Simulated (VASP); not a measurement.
# LiB16P16 (a cell with a defect) in VASP: further runs

One crystal, LiB16P16 (a cell with a defect), is run at these levels: PBE; tasks: single point.

Everything below comes from runs of VASP 6.6.1. Logs are shortened: lines on timing, memory, paths and dates and some standing lists are left out, and cuts for length are marked.

## 1. Starting point

The cell holds a defect, 33 atoms: a = 7.672 Å, b = 7.672 Å, c = 8.313 Å, α = 116.19°, β = 116.19°, γ = 92.50°.

## 2. Single point, PBE

Contents of INCAR:

```
ALGO     = Fast           # electronic algorithm
EDIFF    = 1E-6           # SCF threshold, eV
ENCUT    = 520            # plane-wave cutoff, eV
GGA      = PE             # functional
ISIF     = 2              # what is computed and relaxed
ISMEAR   = 0              # smearing method
LASPH    = True           # aspherical terms in the spheres
LCHARG   = False          # write CHGCAR
LREAL    = Auto         
LWAVE    = False          # write WAVECAR
NBANDS   = 88             # bands
NELM     = 100            # most SCF steps
PREC     = Accurate       # precision mode
SIGMA    = 0.02           # smearing width, eV
```

Contents of KPOINTS:

```
Automatic mesh
0
Gamma
  2 2 2
  0.5 0.5 0.5
```

Contents of POSCAR:

```
LiB16P16
1.0
   -4.7996152734      2.7710591701     -5.3056159553
    4.7996152734     -2.7710591701     -5.3056159553
   -3.1997435155     -5.5421183402      5.3056159553
B P Li
16 16 1
Direct
    0.1701102031      0.8323994298      0.5055731749
    0.6645391098      0.3268296516      0.4944304187
    0.2916880723      0.4601403244      0.2503953826
    0.7913396508      0.9587236266      0.2500374430
    0.4119491080      0.0858476785      0.0000033122
    0.9174714269      0.5826005857     -0.0000003762
    0.0412923345      0.2097440371      0.7496067586
    0.5412974721      0.7086820451      0.7499593457
    0.5816866506      0.9153975829      0.4985415488
    0.0831452383      0.4168585923      0.5014632275
    0.7086969137      0.5415476636      0.2500900157
    0.2143312630      0.0426723428      0.2555136751
    0.8301460522      0.1721656830     -0.0000067599
    0.3337933920      0.6652575922      0.9999994133
    0.4586089245      0.2914621055      0.7499159113
    0.9588133307      0.7871663548      0.7444967201
    0.9794667589      0.6436405204      0.4984706583
    0.4810026689      0.1451750524      0.5015369622
    0.1055631765      0.2759141221      0.2539019132
    0.6034964625      0.7703570167      0.2498054798
    0.2322945240      0.8939460690      0.0000015191
    0.7280463079      0.3981923692      0.0000037497
    0.8516627323      0.0220097268      0.7461025397
    0.3536918003      0.5205524872      0.7501942233
    0.3969881160      0.7293621743      0.5009156513
    0.8960721763      0.2284483271      0.4990869952
    0.5200063399      0.3544998953      0.2499337015
    0.0247437712      0.8507992803      0.2581374519
    0.6367604626      0.9821185044     -0.0000069592
    0.1460214660      0.4793501994      1.0000003639
    0.2700769620      0.1045682254      0.7500728507
    0.7666034791      0.5926696957      0.7418671982
    0.9203662160      0.9216170659      0.0000039373
```

Potentials or basis: VASP PAW PBE potentials, release 64 (B, P, Li_sv).

Command:

```sh
> cat potpaw_PBE.64/B/POTCAR potpaw_PBE.64/P/POTCAR potpaw_PBE.64/Li_sv/POTCAR > POTCAR
> mpirun -np 1 vasp_std > vasp.out
```

OUTCAR:

```text
EDIFF = 1E-6
   ENCUT = 520
   GGA = PE
   ISIF = 2
   ISMEAR = 0
   LASPH = True
   LREAL = Auto
   NELM = 100
   PREC = Accurate

 ion  position               nearest neighbor table
   1  0.170  0.832  0.506-  28 1.93  25 1.95  31 1.95  17 1.98
   2  0.665  0.327  0.494-  32 1.93  26 1.95  27 1.95  18 1.98
   3  0.292  0.460  0.250-  25 1.96  30 1.96  27 1.96  19 1.98
   4  0.791  0.959  0.250-  26 1.95  29 1.98  28 1.99  20 1.99
   5  0.412  0.086  0.000-  29 1.93  31 1.95  27 1.95  21 1.97
   6  0.917  0.583  1.000-  30 1.96  32 1.98  28 1.98  22 1.98
   7  0.041  0.210  0.750-  26 1.96  30 1.96  31 1.96  23 1.98
   8  0.541  0.709  0.750-  25 1.95  29 1.98  32 1.99  24 1.99
   9  0.582  0.915  0.499-  23 1.95  18 1.95  20 1.96  25 1.98
  10  0.083  0.417  0.501-  19 1.95  17 1.95  24 1.96  26 1.98
  11  0.709  0.542  0.250-  22 1.95  17 1.96  20 1.96  27 1.99
  12  0.214  0.043  0.256-  18 1.93  21 1.99  19 2.01  28 2.04  33 2.08
  13  0.830  0.172  1.000-  22 1.93  23 2.00  19 2.00  29 2.03  33 2.07
  14  0.334  0.665  1.000-  21 1.95  24 1.96  20 1.96  30 1.98
  15  0.459  0.291  0.750-  22 1.95  18 1.96  24 1.96  31 1.99
  16  0.959  0.787  0.744-  17 1.93  21 1.99  23 2.01  32 2.04  33 2.08
  17  0.979  0.644  0.498-  16 1.93  10 1.95  11 1.96   1 1.98
  18  0.481  0.145  0.502-  12 1.93   9 1.95  15 1.96   2 1.98
  19  0.106  0.276  0.254-  10 1.95   3 1.98  13 2.00  12 2.01  33 2.41
  20  0.603  0.770  0.250-  14 1.96   9 1.96  11 1.96   4 1.99
  21  0.232  0.894  0.000-  14 1.95   5 1.97  12 1.99  16 1.99  33 2.41
  22  0.728  0.398  0.000-  13 1.93  11 1.95  15 1.95   6 1.98
  23  0.852  0.022  0.746-   9 1.95   7 1.98  13 2.00  16 2.01  33 2.41
  24  0.354  0.521  0.750-  14 1.96  10 1.96  15 1.96   8 1.99
  25  0.397  0.729  0.501-   1 1.95   8 1.95   3 1.96   9 1.98
  26  0.896  0.228  0.499-   2 1.95   4 1.95   7 1.96  10 1.98
  27  0.520  0.354  0.250-   5 1.95   2 1.95   3 1.96  11 1.99
  28  0.025  0.851  0.258-   1 1.93   6 1.98   4 1.99  12 2.04  33 2.26
  29  0.637  0.982  1.000-   5 1.93   8 1.98   4 1.98  13 2.03  33 2.24
  30  0.146  0.479  0.000-   6 1.96   3 1.96   7 1.96  14 1.98
  31  0.270  0.105  0.750-   5 1.95   1 1.95   7 1.96  15 1.99
  32  0.767  0.593  0.742-   2 1.93   6 1.98   8 1.99  16 2.04  33 2.26
  33  0.920  0.922  0.000-  13 2.07  16 2.08  12 2.08  29 2.24  32 2.26  28 2.26  23 2.41  19 2.41
                            21 2.41

  LATTYP: Found a face centered orthorhombic cell.
 ALAT       =    10.6112319106
 B/A-ratio  =     1.0445758583
 C/A-ratio  =     1.2061723059

  Lattice vectors:

 A1 = (   1.5998717579,  -8.3131775103,   0.0000000000)
 A2 = (  -3.1997435155,  -5.5421183402,  -5.3056159553)
 A3 = (   4.7996152734,  -2.7710591701,  -5.3056159553)

Analysis of symmetry for initial positions (statically):
=====================================================================
 Subroutine PRICEL returns:
 Original cell was already a primitive cell.

 Routine SETGRP: Setting up the symmetry group for a
 face centered orthorhombic supercell.

 Subroutine GETGRP returns: Found  1 space group operations
 (whereof  1 operations were pure point group operations)
 out of a pool of  8 trial point group operations.

The static configuration has the point symmetry C_1 .

Analysis of symmetry for dynamics (positions and initial velocities):
=====================================================================
 Subroutine PRICEL returns:
 Original cell was already a primitive cell.

 Routine SETGRP: Setting up the symmetry group for a
 face centered orthorhombic supercell.

 Subroutine GETGRP returns: Found  1 space group operations
 (whereof  1 operations were pure point group operations)
 out of a pool of  8 trial point group operations.

The dynamic configuration has the point symmetry C_1 .

 Subroutine INISYM returns: Found  1 space group operations
 (whereof  1 operations are pure point group operations),
 and found     1 'primitive' translations

----------------------------------------------------------------------------------------

                                     Primitive cell

  volume of cell :     376.3455

  direct lattice vectors                    reciprocal lattice vectors
    -4.799615273  2.771059170 -5.305615955    -0.117196893 -0.022554553 -0.094239765
     4.799615273 -2.771059170 -5.305615955     0.039065631 -0.112772763 -0.094239765
    -3.199743515 -5.542118340  5.305615955    -0.078131262 -0.135327316  0.000000000

  length of vectors
     7.672329266  7.672329266  8.312821117     0.152068909  0.152068909  0.156262525

  position of ions in fractional coordinates (direct lattice)
     0.170110203  0.832399430  0.505573175
     0.664539110  0.326829652  0.494430419
     0.291688072  0.460140324  0.250395383
     0.791339651  0.958723627  0.250037443
     0.411949108  0.085847679  0.000003312
     0.917471427  0.582600586  0.999999624
[... 25 lines left out ...]
     0.766603479  0.592669696  0.741867198
     0.920366216  0.921617066  0.000003937

  ion indices of the primitive-cell ions
   primitive index   ion index
                 1           1
                 2           2
                 3           3
                 4           4
                 5           5
                 6           6
[... 25 lines left out ...]
                32          32
                33          33

----------------------------------------------------------------------------------------

 KPOINTS: Automatic mesh

Automatic generation of k-mesh.
 Grid dimensions read from file:
 generate k-points for:    2    2    2

 Generating k-lattice:

  Cartesian coordinates                     Fractional coordinates (reciprocal lattice)
    -0.058598447 -0.011277276 -0.047119882     0.500000000  0.000000000  0.000000000
     0.019532816 -0.056386382 -0.047119882     0.000000000  0.500000000  0.000000000
    -0.039065631 -0.067663658  0.000000000    -0.000000000  0.000000000  0.500000000

  Length of vectors
     0.076034454  0.076034454  0.078131262

  Shift w.r.t. Gamma in fractional coordinates (k-lattice)
     0.500000000  0.500000000  0.500000000

 Subroutine IBZKPT returns following result:
 ===========================================

 Found      4 irreducible k-points:

 Following reciprocal coordinates:
            Coordinates               Weight
  0.250000  0.250000  0.250000      2.000000
 -0.250000  0.250000  0.250000      2.000000
 -0.250000  0.250000 -0.250000      2.000000
 -0.250000 -0.250000  0.250000      2.000000
   k-points           NKPTS =      4   k-points in BZ     NKDIM =      4   number of bands    NBANDS=     88
   number of dos      NEDOS =    301   number of ions     NIONS =     33
   total plane-waves  NPLWV = 230400
   dimension x,y,z NGX =    60 NGY =   60 NGZ =   64
   dimension x,y,z NGXF=   120 NGYF=  120 NGZF=  128
   ions per type =              16  16   1
   NGX,Y,Z   is equivalent  to a cutoff of  13.00, 13.00, 12.80 a.u.
   NGXF,Y,Z  is equivalent  to a cutoff of  26.00, 26.00, 25.60 a.u.
 SYSTEM =  unknown system
   PREC   = accura    normal or accurate (medium, high low for compatibility)
   ISTART =      0    job   : 0-new  1-cont  2-samecut
   ICHARG =      2    charge: 1-file 2-atom 10-const
   ISPIN  =      1    spin polarized calculation?
   LNONCOLLINEAR =      F non collinear calculations
   LSORBIT =      F    spin-orbit coupling
   LASPH  =      T    aspherical Exc in radial PAW
   ENCUT  =  520.0 eV  38.22 Ry    6.18 a.u.  14.27 14.27 15.46*2*pi/ulx,y,z
   NELM   =    100;   NELMIN=  2; NELMDL= -5     # of ELM steps
   EDIFF  = 0.1E-05   stopping-criterion for ELM
   LREAL  =      T    real-space projection
   EDIFFG = 0.1E-04   stopping-criterion for IOM
   NSW    =      0    number of steps for IOM
   IBRION =     -1    ionic relax: 0-MD 1-quasi-New 2-CG
   NFREE  =      0    steps in history (QN), initial steepest desc. (CG)
   ISIF   =      2    stress and relaxation
   ISYM   =      2    0-nonsym 1-usesym 2-fastsym
   POTIM  = 0.5000    time-step for ionic-motion
   TEBEG  =    0.0;   TEEND  =   0.0 temperature during run
   PSTRESS=    0.0 pullay stress
   NELECT =     131.0000    total number of electrons
   NUPDOWN=      -1.0000    fix difference up-down
   EMIN   =  10.00;   EMAX   =-10.00  energy-range for DOS
   EFERMI =   0.00;   METHOD = LEGACY
   ISMEAR =     0;   SIGMA  =   0.02  broadening in eV -4-tet -1-fermi 0-gaus
   EFERMI_NEDOS =   21; number of points for ismear=-14 and -15
   IALGO  =     68    algorithm
   IMIX   =      4    mixing-type and parameters
     AMIX     =   0.40;   BMIX     =  1.00
     AMIX_MAG =   1.60;   BMIX_MAG =  1.00
  volume/ion in A,a.u.               =      11.40        76.96
  Fermi-wavevector in a.u.,A,eV,Ry     =   1.151604  2.176215 18.043921  1.326191
  Thomas-Fermi vector in A             =   2.288260
   LORBIT       =      0    0 simple, 1 ext, 2 COOP (PROOUT), +10 PAW based schemes
   GGA     = PE    functional components
   LHFCALC =     F    Hartree Fock is set to
   AEXX    =    0.0000 exact exchange contribution
   IVDW    =     0    specifies the selected vdW correction
   LEPSILON=     F    determine dielectric tensor
   LRPA    =     F    only Hartree local field effects (RPA)
 non-spin polarized calculation
 RMM-DIIS sequential band-by-band and
 Gauss-broadening in eV      SIGMA  =   0.02
  energy-cutoff  :      520.00
  volume of cell :      376.35
 maximum number of plane-waves:     10130
 NGX is ok and might be reduce to    60
   NGX = 29   NGY = 29   NGZ = 31

 number of electron     131.0000002 magnetization

 Free energy of the ion-electron system (eV)
  ---------------------------------------------------
  ext. energy  EPLUGINS =         0.00000000
  ---------------------------------------------------
  free energy    TOTEN  =      -206.38018137 eV

  energy without entropy =     -206.37878766  energy(sigma->0) =     -206.37948451

 E-fermi :   9.2166     XC(G=0): -10.9639

 val. band max:        9.1929382412   @ k =  -0.2500  -0.2500   0.2500
 cond. band min:       9.2402372845   @ k =   0.2500   0.2500   0.2500
 fundamental gap:      0.0472990433
 Fermi energy:         9.2165877640

 k-point     1 :       0.2500    0.2500    0.2500
  band No.  band energies     occupation
      1     -38.8614      2.00000
      2      -6.9549      2.00000
      3      -6.9308      2.00000
      4      -6.7564      2.00000
      5      -6.6490      2.00000
      6      -4.9956      2.00000
[... 69 lines left out ...]
     76      11.0450      0.00000
     77      11.1815      0.00000
[... 238 lines left out ...]
     76      10.9950      0.00000
     77      11.2044      0.00000
 [bands above 77 left out]

------------------------ aborting loop because EDIFF is reached ----------------------------------------

  FORCE on cell =-STRESS in cart. coord.  units (eV):
  Direction    XX          YY          ZZ          XY          YZ          ZX
  --------------------------------------------------------------------------------------
  -------------------------------------------------------------------------------------
  Total        7.8078589      9.8666081     -2.7710444      1.7889411     -0.0225355      0.0335182
  in kB       33.2395989     42.0041013    -11.7968838      7.6158761     -0.0959380      0.1426934
  external PRESSURE =      21.1489388 kB  Pullay stress =       0.0000000 kB

 VOLUME and BASIS-vectors are now :
 -----------------------------------------------------------------------------
  energy-cutoff  :      520.00
  volume of cell :      376.35
      direct lattice vectors                 reciprocal lattice vectors
    -4.799615273  2.771059170 -5.305615955    -0.117196893 -0.022554553 -0.094239765
     4.799615273 -2.771059170 -5.305615955     0.039065631 -0.112772763 -0.094239765
    -3.199743515 -5.542118340  5.305615955    -0.078131262 -0.135327316  0.000000000

 POSITION                                       TOTAL-FORCE (eV/Angst)
 -----------------------------------------------------------------------------------
      1.56103     -4.63719     -2.63655        -0.004811      0.000699     -0.003357
     -3.20293     -1.80438     -2.63656        -0.002581      0.004142     -0.003216
      0.00731     -1.85451     -2.66041         0.008126      0.002825     -0.008253
      0.00332     -1.84957     -7.95856         0.003958      0.000589     -0.005669
     -1.56517      0.90363     -2.64110         0.011251     -0.006318     -0.000869
     -4.80699     -4.61417     -2.65319         0.001738     -0.001254     -0.003119
[... 25 lines left out ...]
     -3.20860     -3.62953     -3.27572        -0.001662      0.003024      0.010727
      0.00599     -0.00349     -9.77284        -0.008179     -0.001539      0.002937
 -----------------------------------------------------------------------------------
    total drift:                               -0.012175     -0.004543     -0.004829

  FREE ENERGIE OF THE ION-ELECTRON SYSTEM (eV)
  ---------------------------------------------------
  free  energy   TOTEN  =      -206.3801813701 eV

  energy  without entropy=     -206.3787876578  energy(sigma->0) =     -206.37948451
```

Run time: 4.4 min. Hardware: 1 thread of Intel Xeon 6975P-C (Granite Rapids), shared host; peak memory 0.53 GiB.

What came out:

* Free energy: -206.3802 eV
* Largest force: 0.017 eV/Å
* Band gap on the k mesh: none (metal or under the smearing width)

Forces on the atoms (eV/Å):
```
B   -0.005  0.001 -0.003
B   -0.003  0.004 -0.003
B    0.008  0.003 -0.008
B    0.004  0.001 -0.006
B    0.011 -0.006 -0.001
B    0.002 -0.001 -0.003
B    0.002 -0.009 -0.008
B    0.002 -0.003 -0.006
B    0.003 -0.004  0.004
B    0.005  0.000  0.003
B   -0.009  0.006 -0.003
B   -0.014 -0.005 -0.003
B    0.011 -0.007 -0.001
B    0.001  0.000  0.000
B   -0.009  0.006 -0.003
B   -0.002  0.017 -0.005
P   -0.005 -0.006  0.002
P    0.000  0.008  0.000
P    0.009  0.003  0.005
P    0.011 -0.002 -0.005
P   -0.004  0.000 -0.010
P    0.006 -0.005 -0.012
P    0.002 -0.005  0.006
P    0.007 -0.009 -0.004
P    0.000 -0.008  0.007
P    0.007  0.004  0.006
P   -0.004  0.011  0.009
P   -0.003  0.001  0.011
P   -0.008  0.005  0.004
P   -0.003  0.002  0.004
P   -0.011 -0.001  0.009
P   -0.002  0.003  0.011
Li  -0.008 -0.002  0.003
```

Caveat: the k mesh is coarse (spacing up to 0.49 Å⁻¹), so the values aren't converged; the cutoff is under 1.25 times the usual one of these potentials, so pressure, stress and relaxed cells hold a basis-set (Pulay) error.

(Continued in part 2 of 3.)
